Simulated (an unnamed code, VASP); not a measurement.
# LiBr in two plane-wave programs

Aim: how closely do two programs agree when they are given the same cell, functional and k mesh? The cell comes out of the VASP series on this material, whose earlier steps may have relaxed, scaled or displaced it; both programs get it as it stands.

Program: the unnamed code. Level of theory: plane waves, with VASP 6.6.1 beside it; relaxation of cell and atoms at LDA. Results are calculated unless marked as measured.

### 1. Set-up

It takes space group Fm-3m (No. 225, cubic). Conventional cell: a = 5.307 Å, b = 5.307 Å, c = 5.307 Å, α = 90.00°, β = 90.00°, γ = 90.00°. Br has 6 Li at 2.65 Å nearest. Li has 6 Br at 2.65 Å nearest. Farther neighbours and most contacts between anions are not listed.

Coordinates:

```cif
data_structure
_symmetry_space_group_name_H-M 'P 1'
_symmetry_Int_Tables_number 1
_cell_length_a 3.7525
_cell_length_b 3.7525
_cell_length_c 3.7525
_cell_angle_alpha 60.000
_cell_angle_beta 60.000
_cell_angle_gamma 60.000
_cell_volume 37.36
loop_
_atom_site_label
_atom_site_type_symbol
_atom_site_fract_x
_atom_site_fract_y
_atom_site_fract_z
_atom_site_occupancy
Br1 Br 0.50000 0.50000 0.50000 1
Li2 Li 0.00000 0.00000 0.00000 1
```

### 2. VASP: relaxation of cell and atoms, LDA

The relaxed volume is the usual yardstick between codes: its relative difference is about their pressure difference at one cell divided by the bulk modulus.

Lines of VASP's logs that name or quote its potential files are left out.

INCAR

```
SYSTEM = LiBr
PREC = Accurate
ENCUT = 650
EDIFF = 1E-06
NELM = 100
ISMEAR = 0
SIGMA = 0.03
LREAL = .FALSE.
ALGO = Normal
GGA = CA
NBANDS = 11
LORBIT = 11
LWAVE = .FALSE.
LCHARG = .FALSE.
KPAR = 4
IBRION = 2
NSW = 50
ISIF = 3
EDIFFG = -0.006
```

POSCAR

```
LiBr
1.0
    0.0000000000      2.6533863716      2.6533863716
    2.6533863716      0.0000000000      2.6533863716
    2.6533863716      2.6533863716      0.0000000000
Br Li
1 1
Direct
    0.5000000000      0.5000000000      0.5000000000
    0.0000000000      0.0000000000      0.0000000000
```

KPOINTS

```
Automatic mesh
0
Gamma
6 6 6
0 0 0
```

The projector-augmented-wave data sets are Br and Li_sv (LDA family, release 64).

Command:

```sh
$ mpirun -np 4 vasp_std
```

Numbers of over 12 decimals in the logs are rounded to 6 here.

The log of the run:

```text
[banner, memory and clock lines left out]
running    4 mpi-ranks, on    1 nodes
 distrk:  each k-point on    1 cores,    4 groups
 distr:  one band on    1 cores,    1 groups

 POSCAR found type information on POSCAR BrLi
 POSCAR found :  2 types and       2 ions
 LDA part: xc-table for (Slater(with rela. corr.)+CA(PZ))
 , standard interpolation
 POSCAR, INCAR and KPOINTS ok, starting setup
 FFT: planning ... GRIDC
 FFT: planning ... GRID_SOFT
 FFT: planning ... GRID
 WAVECAR not read
 entering main loop
       N       E                     dE             d eps       ncg     rms          rms(c)
DAV:   1     0.433303515666E+02    0.43330E+02   -0.45851E+03   352   0.953E+02
DAV:   2    -0.494519911904E+01   -0.48276E+02   -0.46906E+02   486   0.155E+02
DAV:   3    -0.735402674770E+01   -0.24088E+01   -0.24025E+01   464   0.363E+01
DAV:   4    -0.740991657139E+01   -0.55890E-01   -0.55749E-01   500   0.525E+00
DAV:   5    -0.741034035041E+01   -0.42378E-03   -0.42377E-03   467   0.480E-01    0.212E+00
DAV:   6    -0.737829637822E+01    0.32044E-01   -0.41986E-02   468   0.961E-01    0.131E+00
DAV:   7    -0.737273277916E+01    0.55636E-02   -0.22892E-02   494   0.782E-01    0.407E-01
DAV:   8    -0.737266687465E+01    0.65905E-04   -0.18377E-03   427   0.278E-01    0.497E-02
DAV:   9    -0.737266253710E+01    0.43376E-05   -0.54777E-05   461   0.510E-02    0.160E-02
DAV:  10    -0.737266613319E+01   -0.35961E-05   -0.39170E-06   424   0.145E-02    0.415E-03
DAV:  11    -0.737266611971E+01    0.13479E-07   -0.77407E-07   242   0.580E-03
   1 F= -.73726661E+01 E0= -.73726661E+01  d E =-.737267E+01
 curvature:   0.00 expect dE= 0.000E+00 dE for cont linesearch  0.000E+00
 trial: gam= 0.00000 g(F)=  0.449E-61 g(S)=  0.410E-05 ort = 0.000E+00 (trialstep = 0.100E+01)
 search vector abs. value=  0.410E-05
 reached required accuracy - stopping structural energy minimisation
```

OUTCAR, selected parts (step 2):

```text
ion  position               nearest neighbor table
   1  0.500  0.500  0.500-   2 2.65   2 2.65   2 2.65   2 2.65   2 2.65   2 2.65
   2  0.000  0.000  0.000-   1 2.65   1 2.65   1 2.65   1 2.65   1 2.65   1 2.65

  LATTYP: Found a face centered cubic cell.
 ALAT       =     5.3067727432

 Subroutine GETGRP returns: Found 48 space group operations
 (whereof 48 operations were pure point group operations)

The static configuration has the point symmetry O_h .

 Found     16 irreducible k-points:

   k-points           NKPTS =     16   k-points in BZ     NKDIM =     16   number of bands    NBANDS=     11

   dimension x,y,z NGX =    32 NGY =   32 NGZ =   32
   dimension x,y,z NGXF=    64 NGYF=   64 NGZF=   64

   ENCUT  =  650.0 eV  47.77 Ry    6.91 a.u.   7.80  7.80  7.80*2*pi/ulx,y,z

   NELECT =      10.0000    total number of electrons

 k-points in reciprocal lattice and weights: Automatic mesh
   0.00000000  0.00000000  0.00000000       0.005
   0.16666667  0.00000000  0.00000000       0.037
   0.33333333  0.00000000  0.00000000       0.037
   0.50000000  0.00000000  0.00000000       0.019
   0.16666667  0.16666667  0.00000000       0.028
   0.33333333  0.16666667  0.00000000       0.111
   0.50000000  0.16666667  0.00000000       0.111
  -0.33333333  0.16666667  0.00000000       0.111
  -0.16666667  0.16666667  0.00000000       0.056
[...]
-0.33333333  0.33333333  0.16666667       0.111
  -0.33333333  0.50000000  0.16666667       0.056

 average (electrostatic) potential at core
       1 -68.7150       2 -64.9498

 E-fermi :   1.4295

 k-point     1 :       0.0000    0.0000    0.0000
  band No.  band energies     occupation
      1     -42.1014      2.00000
      2     -12.7458      2.00000
      3       1.1138      2.00000
      4       1.1138      2.00000
      5       1.1138      2.00000
      6       6.2950      0.00000
      7      11.5479      0.00000
      8      11.5479      0.00000
      9      11.5479      0.00000
     10      13.5052      0.00000
    ...

 k-point     2 :       0.1667    0.0000    0.0000
  band No.  band energies     occupation
      1     -42.1008      2.00000
      2     -12.6052      2.00000
      3      -0.0048      2.00000
      4       1.0264      2.00000
      5       1.0264      2.00000
      6       7.0504      0.00000
      7      10.6976      0.00000
      8      11.0266      0.00000
      9      11.0266      0.00000
     10      12.7334      0.00000
    ...

 k-point     3 :       0.3333    0.0000    0.0000
  band No.  band energies     occupation
      1     -42.0997      2.00000
      2     -12.2968      2.00000
      3      -1.6265      2.00000
      4       0.8693      2.00000
      5       0.8693      2.00000
      6       6.8573      0.00000
      7       9.5476      0.00000
      8       9.5476      0.00000
      9      12.1967      0.00000
     10      14.6692      0.00000
    ...

  Total        0.0075253      0.0075253      0.0075253     -0.0000000     -0.0000000     -0.0000000
  in kB        0.3227012      0.3227012      0.3227012     -0.0000000     -0.0000000     -0.0000000
  external PRESSURE =       0.3227012 kB  Pullay stress =       0.0000000 kB

  energy-cutoff  :      650.00
  volume of cell :       37.36
      direct lattice vectors                 reciprocal lattice vectors
     0.000000000  2.653386372  2.653386372    -0.188438444  0.188438444  0.188438444
     2.653386372  0.000000000  2.653386372     0.188438444 -0.188438444  0.188438444
     2.653386372  2.653386372  0.000000000     0.188438444  0.188438444 -0.188438444

 POSITION                                       TOTAL-FORCE (eV/Angst)
 -----------------------------------------------------------------------------------
      2.65339      2.65339      2.65339         0.000000      0.000000      0.000000
      0.00000      0.00000      0.00000        -0.000000     -0.000000     -0.000000
 -----------------------------------------------------------------------------------
    total drift:                                0.000000     -0.000000      0.000000

  FREE ENERGIE OF THE ION-ELECTRON SYSTEM (eV)
  ---------------------------------------------------
  free  energy   TOTEN  =        -7.3726661197 eV

  energy  without entropy=       -7.3726661197  energy(sigma->0) =       -7.37266612

 reached required accuracy - stopping structural energy minimisation

 total charge
# of ion       s       p       d       tot
------------------------------------------
    1        1.603   3.311   0.007   4.921
    2        2.009   0.053   0.000   2.061
--------------------------------------------------
tot          3.611   3.364   0.007   6.982

[... 3 further parts left out ...]
```

### 3. The unnamed code: relaxation of cell and atoms, LDA

The unnamed code runs on its default PAW (the set named soft_2) files.

The same cell, functional (in two slightly different forms), mesh and smearing now go to the unnamed code, which takes its cutoff from its data sets.

input.yaml

```yaml
crystal:
  lattice:
    - [0.0, 2.6533863716, 2.6533863716]
    - [2.6533863716, 0.0, 2.6533863716]
    - [2.6533863716, 2.6533863716, 0.0]
  atoms:
    - { symbol: Br, position: [0.5, 0.5, 0.5] }
    - { symbol: Li, position: [0.0, 0.0, 0.0] }
hamiltonian:
  xc: lda
  pseudopotentials: { kind: paw }
kpoints:
  mp_grid: { grid: [6, 6, 6] }
scf:
  occupations: { method: gaussian, width: 0.03 }
relax:
  f_tol: 0.01
  max_steps: 60
  cell: { stress_tol: 0.05 }
output:
  forces: true
  stress: true
```

Command:

```sh
$ dft run input.yaml --threads 4 --pin off --max-ram 9216MiB --backend cpu --events-out ev --progress --plain --runs-dir out
```

The log of the run:

```text
Engine: dft, x86_64-unknown-linux-gnu
Pseudopotentials: kind: paw
Pseudopotential: Br, paw, valence charge 7, recommended cutoff 420 eV (normal), Br.paw
Pseudopotential: Li, paw, valence charge 3, recommended cutoff 420 eV (normal), Li.paw
Functional definition: SPW92
  exchange = slater_x
  correlation = pw_c
Crystal: 2 atoms, lattice volume = 37.362 Å³
Basis set: ecut = 420 eV, 725 PW (Γ)
Bands: 9, of which v1, the nominal top of the filled ones, is band 5 counted from 1 (4 counted from 0)
Symmetry: 48 space group operations
Space group: Fm-3m (ITA 225), of the structure as read, at distance tolerance 3.3e-5 Å
k-points: 16 of 216
Non-local potential: Br, projectors of the file, l = 0: 2, l = 1: 2, l = 2: 2
Non-local potential: Li, projectors of the file, l = 0: 3, l = 1: 2, l = 2: 1
PAW form: soft (Blöchl's): semilocal exchange-correlation on the pseudo side does not see the compensation charge
PAW frozen core: Br, regenerated for the run's functional, and the local potential with it (the file was generated under x = pbe(κ = 0.804, μ = 0.219515), c = pbe(β = 0.066725))
PAW one-centre angular grid: Br, 110 points (default); XC on 64 Gauss nodes
PAW one-centre angular grid: Li, 110 points (default); XC on 64 Gauss nodes
Initial density: superposition of atomic densities (neutral atoms: chi_scale 0, normalization atom), corrected by the library's trained network
Initial wavefunctions: pseudopotential atomic-orbital guess
Functional: x = slater, c = lda
SCF iter   1: F=—  HF=-2898.680905 eV  |F-HF|=—  |Δ(HF+E_count)|=         —  Δρ=5.13e-3  dr2=4.21e-3  ethr=1.77e-3  ⟨swp⟩=5.0  Hψ=1054  notcnv=0
preconditioner: auto → none  [insulator: Δε(μ)=5.162 eV  Ē_g=13.292 eV  σ=0.030 eV  W_gap=1.00  n_scr=8 (ndim 8)  ℏωp=17.2 eV  f_vac=0.000  D(μ)=0.00/eV (n_scr^D=0)  ε∞_Penn≈2.7]
SCF iter   2: F=—  HF=-2898.676741 eV  |F-HF|=—  |Δ(HF+E_count)|=   4.16e-3  Δρ=2.32e-3  dr2=9.26e-4  ethr=4.21e-5  ⟨swp⟩=2.0  Hψ=399  notcnv=0
SCF iter   3: F=—  HF=-2898.675923 eV  |F-HF|=—  |Δ(HF+E_count)|=   8.18e-4  Δρ=1.60e-4  dr2=4.68e-6  ethr=9.26e-6  ⟨swp⟩=2.0  Hψ=263  notcnv=0
SCF iter   4: F=—  HF=-2898.675921 eV  |F-HF|=—  |Δ(HF+E_count)|=   1.57e-6  Δρ=2.76e-5  dr2=5.07e-7  ethr=4.68e-8  ⟨swp⟩=2.6  Hψ=203  notcnv=0
iter 5 did not close the SCF: its close was put off for the readings that it lacked (scf_convergence_deferred on its scf_iter line)
SCF iter   5: F=-2898.675921 eV  HF=-2898.675921 eV  |F-HF|=8.69e-10  |Δ(HF+E_count)|=   1.89e-7  Δρ=5.71e-6  dr2=3.56e-9  ethr=5.07e-9  ⟨swp⟩=2.0  Hψ=200  notcnv=0
SCF iter   6: F=-2898.675921 eV  HF=-2898.675921 eV  |F-HF|=1.36e-12  |Δ(HF+E_count)|=  7.59e-10  Δρ=1.10e-6  dr2=1.41e-10  ethr=3.56e-11  ⟨swp⟩=2.7  Hψ=482  notcnv=0
SCF 1 converged in 6 iterations: F = -2898.675921 eV  dr2 = 1.41e-10
  greatest PAW one-centre occupation: 1.000 electrons in one spin orbital (limit 2), on the Li atom at site 1 (counted from 0), in its partial waves of l = 0
relax step   1: F+E_penalty+E_count = -2898.67592122 eV  Δ(F+E_penalty+E_count) = +0.000e0 eV  max|allowed force component| = 6.163e-31 eV/Å  Δτ_max = 0.0000 Å  P = +0.075 GPa  Ω = 37.362 Å³  (6 SCF iters, dr2 threshold 1.00e-7 eV, accepted)
[...]
relax step   2: F+E_penalty+E_count = -2898.67592832 eV  Δ(F+E_penalty+E_count) = -7.099e-6 eV  max|allowed force component| = 2.743e-31 eV/Å  Δτ_max = 0.0000 Å  P = +0.004 GPa  Ω = 37.441 Å³  energy of the carried Pulay correction = -1.245e-5 eV  (3 SCF iters, dr2 threshold 1.41e-8 eV, accepted)
[...]
relax step   3: F+E_penalty+E_count = -2898.67593014 eV  Δ(F+E_penalty+E_count) = -1.826e-6 eV  max|allowed force component| = 1.294e-31 eV/Å  Δτ_max = 0.0000 Å  P = +0.004 GPa  Ω = 37.441 Å³  stress off target by 4.31e-3 GPa  SCF on the basis re-selected at this cell (its energy is not comparable with the rows above)  (4 SCF iters)
basis re-selected at this cell: Δ(F+E_penalty+E_count) = -1.826e-6 eV, ΔP = +0.000 GPa vs the last step (what re-selecting the basis moved, of the pressure what is left beyond the Pulay correction that the steps carried, after the strain that the cell walked since its last selection, with what the two solves' SCF thresholds leave and, on support functions, any second-order correction that the steps lacked; it is no m [...]
SCF converged after 4 iterations
Free energy (F): -2898.675930 eV
Harris-Foulkes:  -2898.675930 eV  (|F-HF|=4.55e-13)
Internal energy: -2898.675930 eV  (E = F + TS)
E sigma→0 (E₀):  -2898.675930 eV
Fermi energy:    5.344615 eV
--- Per-component energies (eV) ---
  E_band       = -94.726460
  E_kinetic    = 157.233329
  E_local      = -293.374968  (includes V_loc(G=0)·N_el)
  E_nonlocal   = 38.985476
  E_hartree    = 73.188905
  E_xc         = -273.158311
  E_vxc        = -120.348243  (∫ρ·V_xc dr)
  E_paw        = -2179.176931  (= ΣΔE_a)
  E_vpaw       = -23.599863  (= ΣTr[D̂ρ^β])
  E_aug_tail   = -0.000004  (compensation charges beyond the density's cutoff)
  E_ewald      = -422.579937
  E_core_change = 0.206511  (= ΣΔE_core)
  E_smearing   = -0.000000  (= −TS)
  E_closure    = 0.000000  (closes the sum)
  Σ components = -2898.675930   (vs F -2898.675930, Δ=0.00e0)
--- Forces (eV/Å), atoms counted from 1 ---
  atom   1  Br    -0.00000000    -0.00000000     0.00000000
  atom   2  Li    -0.00000000     0.00000000     0.00000000
  max |Σ_I F_I| component: 3.33e-31 eV/Å
--- Stress (GPa, compression-positive) ---
        0.004313      -0.000000      -0.000000
       -0.000000       0.004313      -0.000000
       -0.000000      -0.000000       0.004313
  P = ⅓ Tr σ = 0.0043 GPa (0.043 kbar)
--- Relaxed structure (2 steps of the walk, 2 accepted, 1 SCFs on fresh bases) ---
  F+E_penalty+E_count = -2898.67593014 eV   max|allowed force component| = 1.294e-31 eV/Å   (the final SCF, on the basis selected at the relaxed cell)
  cell:  # Å, volume = 37.4413 Å³
    - [0, 2.655259, 2.655259]
    - [2.655259, 0, 2.655259]
    - [2.655259, 2.655259, 0]
  atoms:
    - { symbol: Br, position: [0.5, 0.5, 0.5] }
    - { symbol: Li, position: [0, 0, 0] }
```

Run time: 0.55 s. Hardware: 4 threads of Intel Xeon at 2.60GHz (Ice Lake), shared host; peak memory 0.35 GiB.

### 4. Differences

Known differences besides the PAW data sets themselves: the two LDA forms differ slightly; both relaxations stop at a tolerance, which leaves soft axes loose, and VASP keeps its plane-wave basis; the cutoff is 420 eV in the unnamed code and 650 eV in VASP; the unnamed code makes its cores anew for this functional, VASP keeps those of its LDA data sets; the unnamed code adds a Pulay correction to the stress that steers its cell, VASP none. Total energies have different zeros and are not compared.

The two programs side by side:

```
                                         quantity  unnamed  VASP  difference
                                      volume (Å³)   37.44  37.36     +0.21 %
edge a after relaxation, in the typed setting (Å)   3.755  3.752     +0.07 %
```

The walks stopped with 0.00 GPa left in the unnamed code and 0.03 GPa in VASP; each walk ends within a tolerance, so the volume difference is uncertain by about these residues over the bulk modulus, most in soft cells.

### 5. What came out

```json
{
  "difference in volume (relaxation of cell and atoms, LDA)": "0.21 %"
}
```

**Reading.** The difference in volume is 0.21 % (relaxation of cell and atoms, LDA), within the 1.2 % picked in this series as the mark of a large difference, as far as the stopping tolerances let one tell. How closely two codes agree says nothing of how well the functional describes the real material.

[Lines on the potential files, build, host, timing and source positions are cut from VASP's logs without a mark.]

[Logs are printed without paths, hosts, clocks, repeated set-up lines and the standing remarks that a program may print on its own settings, such as how far it seeks lower states.]

[Hosts, paths, dates, database ids (printed as entryN), source tags and the programs' standing remarks are cut or masked in the printed files.]
